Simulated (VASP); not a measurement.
# K2YTlF6 (Fm-3m) in VASP: single point with PBEsol

Aim: the single point of K2YTlF6 with PBEsol.

Program: VASP 6.6.1. These are calculated values, not measurements. Logs are shortened: lines on timing, memory, paths and dates and some standing lists are left out, and cuts for length are marked.

**1. The cell of the first run**

The structure is cubic, space group Fm-3m (No. 225). Conventional cell: a = 9.484 Å, b = 9.484 Å, c = 9.484 Å, α = 90.00°, β = 90.00°, γ = 90.00°. K (site symmetry -43m) has 12 F at 3.36 Å and 4 Y at 4.11 Å and 4 Tl at 4.11 Å within 4.4 Å. Y (site symmetry m-3m) has 6 F at 2.15 Å within 2.8 Å. Tl (site symmetry m-3m) has 6 F at 2.59 Å within 3.4 Å. Within 2.8 Å of F (site symmetry 4mm) lie 1 Y at 2.15 Å and 1 Tl at 2.59 Å.

**2. Single point, PBEsol**

The input, INCAR:

```
SYSTEM = K2YTlF6
ALGO     = Normal         ! electronic algorithm
EDIFF    = 1E-6           ! SCF threshold, eV
ENCUT    = 520            ! plane-wave cutoff, eV
GGA      = PS             ! functional
ISIF     = 2              ! what is computed and relaxed
ISMEAR   = 0              ! smearing method
LASPH    = .True.         ! aspherical terms in the spheres
LCHARG   = .True.         ! write CHGCAR
LELF     = .True.         ! ELF
LREAL    = .False.        ! projectors in reciprocal space
LVHAR    = .True.       
LWAVE    = .False.        ! write WAVECAR
NBANDS   = 53             ! bands
NELM     = 80             ! most SCF steps
PREC     = Accurate       ! precision mode
SIGMA    = 0.05           ! smearing width, eV
```

The input, KPOINTS:

```
k-points
0
Gamma
  4 4 4
  0 0 0
```

The input, POSCAR:

```
K2YTlF6
1.0
    0.0000000000      4.7418453998      4.7418453998
    4.7418453998      0.0000000000      4.7418453998
    4.7418453998      4.7418453998      0.0000000000
K Y Tl F
2 1 1 6
Direct
    0.7500000000      0.7500000000      0.7500000000
    0.2500000000      0.2500000000      0.2500000000
    0.0000000000      0.0000000000      0.0000000000
    0.5000000000      0.5000000000      0.5000000000
    0.7735258805      0.2264741195      0.2264741195
    0.2264741195      0.2264741195      0.7735258805
    0.2264741195      0.7735258805      0.7735258805
    0.2264741195      0.7735258805      0.2264741195
    0.7735258805      0.2264741195      0.7735258805
    0.7735258805      0.7735258805      0.2264741195
```

Potentials or basis: VASP PAW PBE potentials, release 64 (K_sv, Y_sv, Tl_d, F).

The run is started by

```bash
cat potpaw_PBE.64/K_sv/POTCAR potpaw_PBE.64/Y_sv/POTCAR potpaw_PBE.64/Tl_d/POTCAR potpaw_PBE.64/F/POTCAR > POTCAR
mpirun -np 1 vasp_std > vasp.out
```

OUTCAR:

```text
SYSTEM = K2YTlF6
   EDIFF = 1E-6
   ENCUT = 520
   GGA = PS
   ISIF = 2
   ISMEAR = 0
   LASPH = .True.
   LREAL = .False.
   NELM = 80
   PREC = Accurate

 ion  position               nearest neighbor table
   1  0.750  0.750  0.750-
   2  0.250  0.250  0.250-
   3  0.000  0.000  0.000-   5 2.15   6 2.15   7 2.15   8 2.15   9 2.15  10 2.15
   4  0.500  0.500  0.500-   5 2.59   6 2.59   7 2.59   8 2.59   9 2.59  10 2.59
   5  0.774  0.226  0.226-   3 2.15   4 2.59
   6  0.226  0.226  0.774-   3 2.15   4 2.59
   7  0.226  0.774  0.774-   3 2.15   4 2.59
   8  0.226  0.774  0.226-   3 2.15   4 2.59
   9  0.774  0.226  0.774-   3 2.15   4 2.59
  10  0.774  0.774  0.226-   3 2.15   4 2.59

  LATTYP: Found a face centered cubic cell.
 ALAT       =     9.4836907996

  Lattice vectors:

 A1 = (   0.0000000000,   4.7418453998,   4.7418453998)
 A2 = (   4.7418453998,   0.0000000000,   4.7418453998)
 A3 = (   4.7418453998,   4.7418453998,   0.0000000000)

Analysis of symmetry for initial positions (statically):
=====================================================================
 Subroutine PRICEL returns:
 Original cell was already a primitive cell.

 Routine SETGRP: Setting up the symmetry group for a
 face centered cubic supercell.

 Subroutine GETGRP returns: Found 48 space group operations
 (whereof 48 operations were pure point group operations)
 out of a pool of 48 trial point group operations.

The static configuration has the point symmetry O_h .

Analysis of symmetry for dynamics (positions and initial velocities):
=====================================================================
 Subroutine PRICEL returns:
 Original cell was already a primitive cell.

 Routine SETGRP: Setting up the symmetry group for a
 face centered cubic supercell.

 Subroutine GETGRP returns: Found 48 space group operations
 (whereof 48 operations were pure point group operations)
 out of a pool of 48 trial point group operations.

The dynamic configuration has the point symmetry O_h .

 Subroutine INISYM returns: Found 48 space group operations
 (whereof 48 operations are pure point group operations),
 and found     1 'primitive' translations

----------------------------------------------------------------------------------------

                                     Primitive cell

  volume of cell :     213.2417

[... 94 lines left out ...]
   ISYM   =      2    0-nonsym 1-usesym 2-fastsym
   POTIM  = 0.5000    time-step for ionic-motion
   TEBEG  =    0.0;   TEEND  =   0.0 temperature during run
   PSTRESS=    0.0 pullay stress
   NELECT =      84.0000    total number of electrons
   NUPDOWN=      -1.0000    fix difference up-down
   EMIN   =  10.00;   EMAX   =-10.00  energy-range for DOS
   EFERMI =   0.00;   METHOD = LEGACY
   ISMEAR =     0;   SIGMA  =   0.05  broadening in eV -4-tet -1-fermi 0-gaus
   EFERMI_NEDOS =   21; number of points for ismear=-14 and -15
   IALGO  =     38    algorithm
   IMIX   =      4    mixing-type and parameters
     AMIX     =   0.40;   BMIX     =  1.00
     AMIX_MAG =   1.60;   BMIX_MAG =  1.00
  volume/ion in A,a.u.               =      21.32       143.90
  Fermi-wavevector in a.u.,A,eV,Ry     =   1.200081  2.267824 19.595032  1.440194
  Thomas-Fermi vector in A             =   2.335926
   LORBIT       =      0    0 simple, 1 ext, 2 COOP (PROOUT), +10 PAW based schemes
   GGA     = PS    functional components
   LHFCALC =     F    Hartree Fock is set to
   AEXX    =    0.0000 exact exchange contribution
   IVDW    =     0    specifies the selected vdW correction
   LEPSILON=     F    determine dielectric tensor
   LRPA    =     F    only Hartree local field effects (RPA)
 non-spin polarized calculation
 Gauss-broadening in eV      SIGMA  =   0.05
  energy-cutoff  :      520.00
  volume of cell :      213.24
 maximum number of plane-waves:      5769
 NGX is ok and might be reduce to    50
   NGX = 25   NGY = 25   NGZ = 25

 number of electron      83.9999994 magnetization

 Free energy of the ion-electron system (eV)
  ---------------------------------------------------
  ext. energy  EPLUGINS =         0.00000000
  ---------------------------------------------------
  free energy    TOTEN  =       -53.49899029 eV

  energy without entropy =      -53.49899029  energy(sigma->0) =      -53.49899029

 E-fermi :  -0.2259     XC(G=0):  -8.1600

 val. band max:       -0.4727700351   @ k =   0.5000   0.0000   0.0000
 cond. band min:       3.7738382917   @ k =   0.5000   0.0000   0.0000
 fundamental gap:      4.2466083267
 Fermi energy:        -0.2258514731

 k-point     1 :       0.0000    0.0000    0.0000
  band No.  band energies     occupation
      1     -40.3241      2.00000
      2     -29.6928      2.00000
      3     -29.6891      2.00000
      4     -22.7173      2.00000
      5     -22.7173      2.00000
      6     -22.7173      2.00000
[... 437 lines left out ...]
     52       7.1555      0.00000
     53       7.3985      0.00000

------------------------ aborting loop because EDIFF is reached ----------------------------------------

  FORCE on cell =-STRESS in cart. coord.  units (eV):
  Direction    XX          YY          ZZ          XY          YZ          ZX
  --------------------------------------------------------------------------------------
  -------------------------------------------------------------------------------------
  Total       -0.2041676     -0.2041676     -0.2041676     -0.0000000      0.0000000     -0.0000000
  in kB       -1.5339995     -1.5339995     -1.5339995     -0.0000000      0.0000000     -0.0000000
  external PRESSURE =      -1.5339995 kB  Pullay stress =       0.0000000 kB

 VOLUME and BASIS-vectors are now :
 -----------------------------------------------------------------------------
  energy-cutoff  :      520.00
  volume of cell :      213.24
      direct lattice vectors                 reciprocal lattice vectors
     0.000000000  4.741845400  4.741845400    -0.105444180  0.105444180  0.105444180
     4.741845400  0.000000000  4.741845400     0.105444180 -0.105444180  0.105444180
     4.741845400  4.741845400  0.000000000     0.105444180  0.105444180 -0.105444180

 POSITION                                       TOTAL-FORCE (eV/Angst)
 -----------------------------------------------------------------------------------
      7.11277      7.11277      7.11277         0.000000      0.000000     -0.000000
      2.37092      2.37092      2.37092        -0.000000     -0.000000     -0.000000
      0.00000      0.00000      0.00000         0.000000      0.000000     -0.000000
      4.74185      4.74185      4.74185         0.000000      0.000000     -0.000000
      2.14781      4.74185      4.74185         0.016874      0.000000     -0.000000
      4.74185      4.74185      2.14781         0.000000      0.000000      0.016874
      7.33588      4.74185      4.74185        -0.016874      0.000000     -0.000000
      4.74185      2.14781      4.74185         0.000000      0.016874     -0.000000
      4.74185      7.33588      4.74185         0.000000     -0.016874     -0.000000
      4.74185      4.74185      7.33588         0.000000      0.000000     -0.016874
 -----------------------------------------------------------------------------------
    total drift:                                0.000000      0.000000      0.000000

  FREE ENERGIE OF THE ION-ELECTRON SYSTEM (eV)
  ---------------------------------------------------
  free  energy   TOTEN  =       -53.4989902922 eV

  energy  without entropy=      -53.4989902922  energy(sigma->0) =      -53.49899029
```

Run time: 5 min. Hardware: 1 thread of AMD EPYC 7R13, shared host; peak memory 0.38 GiB.

What came out:

| Property | Result |
| --- | --- |
| Free energy | -53.4990 eV |
| Pressure | -0.2 GPa |
| Largest force | 0.017 eV/Å |
| Band gap on the k mesh | 4.25 eV |

Forces in eV/Å, atoms in the order of the input:
```
K    0.000  0.000  0.000
K    0.000  0.000  0.000
Y    0.000  0.000  0.000
Tl   0.000  0.000  0.000
F    0.017  0.000  0.000
F    0.000  0.000  0.017
F   -0.017  0.000  0.000
F    0.000  0.017  0.000
F    0.000 -0.017  0.000
F    0.000  0.000 -0.017
```

Caveat: the PAW data sets were made with another functional, which shifts forces and pressure a little; spin-orbit coupling is left out, which moves the levels of the heavy elements.
